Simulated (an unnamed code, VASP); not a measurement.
# EuTiO3: VASP beside the unnamed code, part 2 of 3

One calculation is typed for both programs; each brings its own data sets and cutoff. How far apart do they land? The cell is taken from a series of VASP runs on this material, whose earlier steps may have relaxed, scaled or displaced it; both programs get it as it stands.

VASP 6.6.1 and the unnamed code.

So far: Set-up; the unnamed code: zone-centre phonons, PBEsol with D3(BJ), DFT+U; VASP: zone-centre phonons, PBEsol with D3(BJ), DFT+U.

**3. VASP: zone-centre phonons, PBEsol with D3(BJ), DFT+U (continued)**

Level of this step: PBEsol with D3(BJ), DFT+U (Eu f 6 eV, Ti d 4 eV), spin-polarised from a ferromagnetic start; plane waves and PAW (Eu, Ti_sv, O) (VASP).

Numbers of over 12 decimals in the logs are rounded to 6 here.

OUTCAR, selected parts (step 3):

```text
ion  position               nearest neighbor table
   1  0.000  0.000  0.000-   3 2.75   4 2.75   5 2.75   3 2.75   4 2.75   4 2.75   5 2.75   4 2.75
                             3 2.75   5 2.75   3 2.75   5 2.75
   2  0.500  0.500  0.500-   3 1.95   4 1.95   5 1.95   5 1.95   3 1.95   4 1.95
   3  0.500  0.000  0.500-   2 1.95   2 1.95   1 2.75   1 2.75   1 2.75   1 2.75
   4  0.000  0.500  0.500-   2 1.95   2 1.95   1 2.75   1 2.75   1 2.75   1 2.75
   5  0.500  0.500  0.000-   2 1.95   2 1.95   1 2.75   1 2.75   1 2.75   1 2.75

  LATTYP: Found a simple cubic cell.
 ALAT       =     3.8932516064

 Subroutine GETGRP returns: Found 48 space group operations
 (whereof 48 operations were pure point group operations)

The static configuration has the point symmetry O_h .

 Found     20 irreducible k-points:

   k-points           NKPTS =     20   k-points in BZ     NKDIM =     20   number of bands    NBANDS=     37

   dimension x,y,z NGX =    30 NGY =   30 NGZ =   30
   dimension x,y,z NGXF=    60 NGYF=   60 NGZF=   60

   ENCUT  =  520.0 eV  38.22 Ry    6.18 a.u.   7.24  7.24  7.24*2*pi/ulx,y,z

   NELECT =      47.0000    total number of electrons

 k-points in reciprocal lattice and weights: Automatic mesh
   0.00000000  0.00000000  0.00000000       0.005
   0.16666667  0.00000000  0.00000000       0.028
   0.33333333  0.00000000  0.00000000       0.028
   0.50000000  0.00000000  0.00000000       0.014
   0.16666667  0.16666667  0.00000000       0.056
   0.33333333  0.16666667  0.00000000       0.111
   0.50000000  0.16666667  0.00000000       0.056
   0.33333333  0.33333333  0.00000000       0.056
   0.50000000  0.33333333  0.00000000       0.056
[...]
0.50000000  0.50000000  0.33333333       0.028
   0.50000000  0.50000000  0.50000000       0.005

 Edisp (eV)   -1.34056

atom =   1  type =  1  l = 3

 onsite density matrix

spin component  1

  0.9800 -0.0000 -0.0029  0.0000 -0.0000  0.0000  0.0000
 -0.0000  0.9435 -0.0000  0.0000  0.0000  0.0000 -0.0000
 -0.0029 -0.0000  0.9815 -0.0000  0.0000 -0.0000 -0.0000
  0.0000  0.0000 -0.0000  0.9778 -0.0000  0.0000  0.0000
 -0.0000  0.0000  0.0000 -0.0000  0.9815 -0.0000  0.0029
  0.0000  0.0000 -0.0000  0.0000 -0.0000  0.9837  0.0000
  0.0000 -0.0000 -0.0000  0.0000  0.0029  0.0000  0.9800

spin component  2

  0.0023 -0.0000 -0.0014 -0.0000 -0.0000  0.0000 -0.0000
 -0.0000  0.0014  0.0000 -0.0000 -0.0000 -0.0000  0.0000
 -0.0014  0.0000  0.0030  0.0000 -0.0000  0.0000 -0.0000
 -0.0000 -0.0000  0.0000  0.0012  0.0000  0.0000  0.0000
 -0.0000 -0.0000 -0.0000  0.0000  0.0030  0.0000  0.0014
  0.0000 -0.0000  0.0000  0.0000  0.0000  0.0041 -0.0000
 -0.0000  0.0000 -0.0000  0.0000  0.0014 -0.0000  0.0023

 occupancies and eigenvectors

  o =  0.0012  v =  0.0000  0.0000  0.0000  0.0000  0.0000  0.0000  0.0000 -0.0000  0.0000 -0.0000  1.0000 -0.0000 -0.0001  0.0000      0.0000  0.0000  0.0000  0.0000  0.0000  0.0000  0.0000  0.0000  0.0000  0.0000  0.0000  0.0000  0.0000  0.0000
  o =  0.0012  v =  0.0000  0.0000  0.0000  0.0000  0.0000  0.0000  0.0000  0.0000  0.0000  0.0000  0.0000  0.6124 -0.0000 -0.7905      0.0000  0.0000  0.0000  0.0000  0.0000  0.0000  0.0000  0.0000  0.0000  0.0000  0.0000  0.0000  0.0000  0.0000
  o =  0.0012  v =  0.0000  0.0000  0.0000  0.0000  0.0000  0.0000  0.0000  0.7906  0.0000  0.6124  0.0000 -0.0000 -0.0000  0.0000      0.0000  0.0000  0.0000  0.0000  0.0000  0.0000  0.0000  0.0000  0.0000  0.0000  0.0000  0.0000  0.0000  0.0000
  o =  0.0014  v =  0.0000  0.0000  0.0000  0.0000  0.0000  0.0000  0.0000  0.0000 -1.0000  0.0000  0.0000  0.0000 -0.0000 -0.0000      0.0000  0.0000  0.0000  0.0000  0.0000  0.0000  0.0000  0.0000  0.0000  0.0000  0.0000  0.0000  0.0000  0.0000
  o =  0.0041  v =  0.0000  0.0000  0.0000  0.0000  0.0000  0.0000  0.0000  0.0000 -0.0000 -0.0000  0.0001 -0.0000  1.0000 -0.0000      0.0000  0.0000  0.0000  0.0000  0.0000  0.0000  0.0000  0.0000  0.0000  0.0000  0.0000  0.0000  0.0000  0.0000
  o =  0.0041  v =  0.0000  0.0000  0.0000  0.0000  0.0000  0.0000  0.0000  0.0000  0.0000 -0.0000 -0.0000 -0.7905 -0.0000 -0.6124      0.0000  0.0000  0.0000  0.0000  0.0000  0.0000  0.0000  0.0000  0.0000  0.0000  0.0000  0.0000  0.0000  0.0000
  o =  0.0041  v =  0.0000  0.0000  0.0000  0.0000  0.0000  0.0000  0.0000 -0.6124 -0.0000  0.7906  0.0000 -0.0000  0.0000 -0.0000      0.0000  0.0000  0.0000  0.0000  0.0000  0.0000  0.0000  0.0000  0.0000  0.0000  0.0000  0.0000  0.0000  0.0000
[...]
-----------------------------------------------------------------------------------
    total drift:                               -0.000000      0.000378     -0.000000

  FREE ENERGIE OF THE ION-ELECTRON SYSTEM (eV)
  ---------------------------------------------------
  free  energy   TOTEN  =       -49.5785318444 eV

  energy  without entropy=      -49.5785318444  energy(sigma->0) =      -49.57853184

 Eigenvectors and eigenvalues of the dynamical matrix
 ----------------------------------------------------

   1 f  =   18.124036 THz   113.876675 2PiTHz  604.552757 cm-1    74.954955 meV
             X         Y         Z           dx          dy          dz
      0.000000  0.000000  0.000000     0.012123   -0.000113    0.000000
      1.946626  1.946626  1.946626     0.192777   -0.001802    0.000000
      1.946626  0.000000  1.946626     0.267174    0.008465    0.000000
      0.000000  1.946626  1.946626    -0.905450   -0.002498   -0.000000
      1.946626  1.946626  0.000000     0.267174   -0.002498    0.000000

   2 f  =   18.124036 THz   113.876675 2PiTHz  604.552757 cm-1    74.954955 meV
             X         Y         Z           dx          dy          dz
      0.000000  0.000000  0.000000    -0.000113   -0.012123   -0.000000
      1.946626  1.946626  1.946626    -0.001802   -0.192777    0.000000
      1.946626  0.000000  1.946626    -0.002498    0.905450    0.000000
      0.000000  1.946626  1.946626     0.008465   -0.267174   -0.000000
      1.946626  1.946626  0.000000    -0.002498   -0.267174    0.000000

   3 f  =   18.124036 THz   113.876675 2PiTHz  604.552757 cm-1    74.954955 meV
             X         Y         Z           dx          dy          dz
      0.000000  0.000000  0.000000     0.000000    0.000000   -0.012123
      1.946626  1.946626  1.946626     0.000000    0.000000   -0.192785
      1.946626  0.000000  1.946626     0.000000   -0.000000   -0.267186
      0.000000  1.946626  1.946626    -0.000000    0.000000   -0.267186
      1.946626  1.946626  0.000000     0.000000    0.000000    0.905489

   4 f  =    7.612362 THz    47.829880 2PiTHz  253.921058 cm-1    31.482185 meV
             X         Y         Z           dx          dy          dz
      0.000000  0.000000  0.000000     0.011381   -0.090780   -0.138245
      1.946626  1.946626  1.946626    -0.055039    0.439029    0.668578
      1.946626  0.000000  1.946626     0.027671   -0.038001   -0.336127
      0.000000  1.946626  1.946626     0.004764   -0.220721   -0.336127
      1.946626  1.946626  0.000000     0.027671   -0.220721   -0.057870

   5 f  =    7.612362 THz    47.829880 2PiTHz  253.921058 cm-1    31.482185 meV
             X         Y         Z           dx          dy          dz
      0.000000  0.000000  0.000000     0.089081   -0.113389    0.081791
      1.946626  1.946626  1.946626    -0.430812    0.548368   -0.395557
      1.946626  0.000000  1.946626     0.216590   -0.047465    0.198866
      0.000000  1.946626  1.946626     0.037290   -0.275692    0.198866
      1.946626  1.946626  0.000000     0.216590   -0.275692    0.034238

   6 f  =    7.612362 THz    47.829880 2PiTHz  253.921058 cm-1    31.482185 meV
             X         Y         Z           dx          dy          dz
      0.000000  0.000000  0.000000     0.139346    0.079901   -0.040997
      1.946626  1.946626  1.946626    -0.673902   -0.386417    0.198268
      1.946626  0.000000  1.946626     0.338804    0.033447   -0.099679
      0.000000  1.946626  1.946626     0.058331    0.194271   -0.099679
      1.946626  1.946626  0.000000     0.338804    0.194271   -0.017161

   7 f  =    6.548899 THz    41.147947 2PiTHz  218.447763 cm-1    27.084059 meV
             X         Y         Z           dx          dy          dz
      0.000000  0.000000  0.000000     0.000000   -0.000000    0.000000
      1.946626  1.946626  1.946626    -0.000000   -0.000000   -0.000000
      1.946626  0.000000  1.946626     0.084017   -0.000000    0.250866
      0.000000  1.946626  1.946626    -0.000000   -0.655750   -0.250866
      1.946626  1.946626  0.000000    -0.084017    0.655750   -0.000000

   8 f  =    6.548899 THz    41.147947 2PiTHz  218.447763 cm-1    27.084059 meV
             X         Y         Z           dx          dy          dz
      0.000000  0.000000  0.000000    -0.000000    0.000000    0.000000
      1.946626  1.946626  1.946626     0.000000   -0.000000    0.000000
      1.946626  0.000000  1.946626    -0.393803    0.000000    0.563598
      0.000000  1.946626  1.946626     0.000000    0.165157   -0.563598
      1.946626  1.946626  0.000000     0.393803   -0.165157   -0.000000

   9 f  =    6.548899 THz    41.147947 2PiTHz  218.447763 cm-1    27.084059 meV
             X         Y         Z           dx          dy          dz
      0.000000  0.000000  0.000000     0.000000   -0.000000   -0.000000
      1.946626  1.946626  1.946626    -0.000000   -0.000000    0.000000
      1.946626  0.000000  1.946626     0.581258    0.000000    0.345577
      0.000000  1.946626  1.946626    -0.000000    0.206678   -0.345577
      1.946626  1.946626  0.000000    -0.581258   -0.206678   -0.000000

  10 f  =    3.006512 THz    18.890472 2PiTHz  100.286443 cm-1    12.433929 meV
             X         Y         Z           dx          dy          dz
      0.000000  0.000000  0.000000    -0.062315    0.590549    0.039202
      1.946626  1.946626  1.946626     0.037554   -0.355895   -0.023625
      1.946626  0.000000  1.946626     0.047152   -0.331572   -0.029663
      0.000000  1.946626  1.946626     0.034988   -0.446849   -0.029663
      1.946626  1.946626  0.000000     0.047152   -0.446849   -0.022011

  11 f  =    3.006512 THz    18.890472 2PiTHz  100.286443 cm-1    12.433929 meV
             X         Y         Z           dx          dy          dz
      0.000000  0.000000  0.000000     0.006691   -0.038714    0.593822
      1.946626  1.946626  1.946626    -0.004032    0.023331   -0.357867
      1.946626  0.000000  1.946626    -0.005063    0.021736   -0.449325
      0.000000  1.946626  1.946626    -0.003757    0.029293   -0.449325
      1.946626  1.946626  0.000000    -0.005063    0.029293   -0.333410

  12 f  =    3.006512 THz    18.890472 2PiTHz  100.286443 cm-1    12.433929 meV
             X         Y         Z           dx          dy          dz
      0.000000  0.000000  0.000000     0.591810    0.062620   -0.002586
      1.946626  1.946626  1.946626    -0.356655   -0.037738    0.001559
      1.946626  0.000000  1.946626    -0.447804   -0.035159    0.001957
      0.000000  1.946626  1.946626    -0.332281   -0.047382    0.001957
      1.946626  1.946626  0.000000    -0.447804   -0.047382    0.001452

  13 f/i=    0.016192 THz     0.101737 2PiTHz    0.540103 cm-1     0.066964 meV
             X         Y         Z           dx          dy          dz
      0.000000  0.000000  0.000000     0.089609   -0.780663    0.027179
      1.946626  1.946626  1.946626     0.049865   -0.434416    0.015124
      1.946626  0.000000  1.946626     0.028690   -0.250445    0.008702
      0.000000  1.946626  1.946626     0.028748   -0.249942    0.008702
      1.946626  1.946626  0.000000     0.028690   -0.249942    0.008719

  14 f/i=    0.016192 THz     0.101737 2PiTHz    0.540103 cm-1     0.066964 meV
             X         Y         Z           dx          dy          dz
      0.000000  0.000000  0.000000    -0.004239    0.026871    0.785788
      1.946626  1.946626  1.946626    -0.002359    0.014953    0.437268
      1.946626  0.000000  1.946626    -0.001357    0.008620    0.251583
      0.000000  1.946626  1.946626    -0.001360    0.008603    0.251583
      1.946626  1.946626  0.000000    -0.001357    0.008603    0.252089

  15 f/i=    0.016192 THz     0.101737 2PiTHz    0.540103 cm-1     0.066964 meV
             X         Y         Z           dx          dy          dz
      0.000000  0.000000  0.000000    -0.781124   -0.089702   -0.001147
      1.946626  1.946626  1.946626    -0.434672   -0.049917   -0.000638
      1.946626  0.000000  1.946626    -0.250090   -0.028777   -0.000367
      0.000000  1.946626  1.946626    -0.250593   -0.028720   -0.000367
      1.946626  1.946626  0.000000    -0.250090   -0.028720   -0.000368

 ELASTIC MODULI CONTR FROM IONIC RELAXATION (kBar)
 Direction    XX          YY          ZZ          XY          YZ          ZX
 --------------------------------------------------------------------------------
 XX           0.0000      0.0000      0.0000      0.0000      0.0000      0.0000
 YY           0.0000      0.0000      0.0000      0.0000      0.0000      0.0000
 ZZ           0.0000      0.0000      0.0000      0.0000      0.0000      0.0000
 XY           0.0000      0.0000      0.0000      0.0000      0.0000      0.0000
 YZ           0.0000      0.0000      0.0000      0.0000      0.0000      0.0000
 ZX           0.0000      0.0000      0.0000      0.0000      0.0000      0.0000
 --------------------------------------------------------------------------------

 total charge
# of ion       s       p       d       f       tot
--------------------------------------------------
    1        2.015   5.763   0.239   6.837  14.853
    2        2.245   6.347   1.648   0.000  10.241
    3        1.559   3.491   0.000   0.000   5.050
    4        1.559   3.491   0.000   0.000   5.050
    5        1.559   3.491   0.000   0.000   5.050
--------------------------------------------------
tot          8.937  22.583   1.887   6.837  40.244

 magnetization (x)
# of ion       s       p       d       f       tot
--------------------------------------------------
    1       -0.015  -0.108   0.034   6.804   6.715
    2        0.000   0.001   0.045   0.000   0.046
    3       -0.001  -0.020   0.000   0.000  -0.020
    4       -0.001  -0.020   0.000   0.000  -0.020
    5       -0.001  -0.020   0.000   0.000  -0.020
--------------------------------------------------
tot         -0.016  -0.167   0.079   6.804   6.700
```

CONTCAR:

```
EuTiO3
   1.00000000000000
     3.8932516063999998    0.0000000000000000    0.0000000000000000
     0.0000000000000000    3.8932516063999998    0.0000000000000000
     0.0000000000000000    0.0000000000000000    3.8932516063999998
  Eu              Ti              O
     1     1     3
Direct
     0.0000000000000000    0.0000000000000000    0.0000000000000000
     0.5000000000000000    0.5000000000000000    0.5000000000000000
     0.4999999999999999   -0.0038528206025375    0.4999999999999999
     0.0000000000000000    0.5000000000000000    0.5000000000000000
     0.5000000000000000    0.5000000000000000    0.0000000000000000
```

**4. Side by side**

Known differences besides the potentials themselves: U acts on the PAW sphere in VASP and on atomic orbitals in the unnamed code, so only states and trends compare; the cutoff is 420 eV in the unnamed code and 520 eV in VASP; the unnamed code makes its cores anew for this functional, VASP keeps those of its PBE data sets; the unnamed code takes the dispersion share of the force constants at frozen C6 weights, VASP differentiates the full forces; VASP uses finite displacements, the unnamed code perturbation theory. Total energies have different zeros and are not compared.

Compared:

```
                    quantity  unnamed  VASP  difference
  optical mode 1 to 3 (cm⁻¹)    82.9  100.3    -17.38 %
  optical mode 4 to 6 (cm⁻¹)   195.6  218.4    -10.46 %
  optical mode 7 to 9 (cm⁻¹)   218.2  253.9    -14.07 %
optical mode 10 to 12 (cm⁻¹)   546.8  604.6     -9.55 %
```

Modes are paired by rising frequency and degeneracy, not by their patterns, so a pair may still set unlike modes beside each other.

Measured cost of the runs behind these results (PBEsol+U+D3(BJ), spin-polarised, EuTiO3, 5 atoms, k-mesh 6×6×6), on shared hosts:

| program | run | cutoff | hardware | wall time |
| --- | --- | --- | --- | --- |
| VASP | finite displacements | 520 eV | 8 MPI ranks of Intel Xeon 6975P-C (Granite Rapids) | not given |
| unnamed code | DFPT phonons | 420 eV | 4 threads of Arm Neoverse V1 | 30 s |

(Part 2 of 3 ends here.)

[Lines on the potential files, build, host, timing and source positions are cut from VASP's logs without a mark.]

[Logs are printed without paths, hosts, clocks, repeated set-up lines and the standing remarks that a program may print on its own settings, such as how far it seeks lower states.]

[Hosts, paths, dates, database ids (printed as entryN), source tags and the programs' standing remarks are cut or masked in the printed files.]
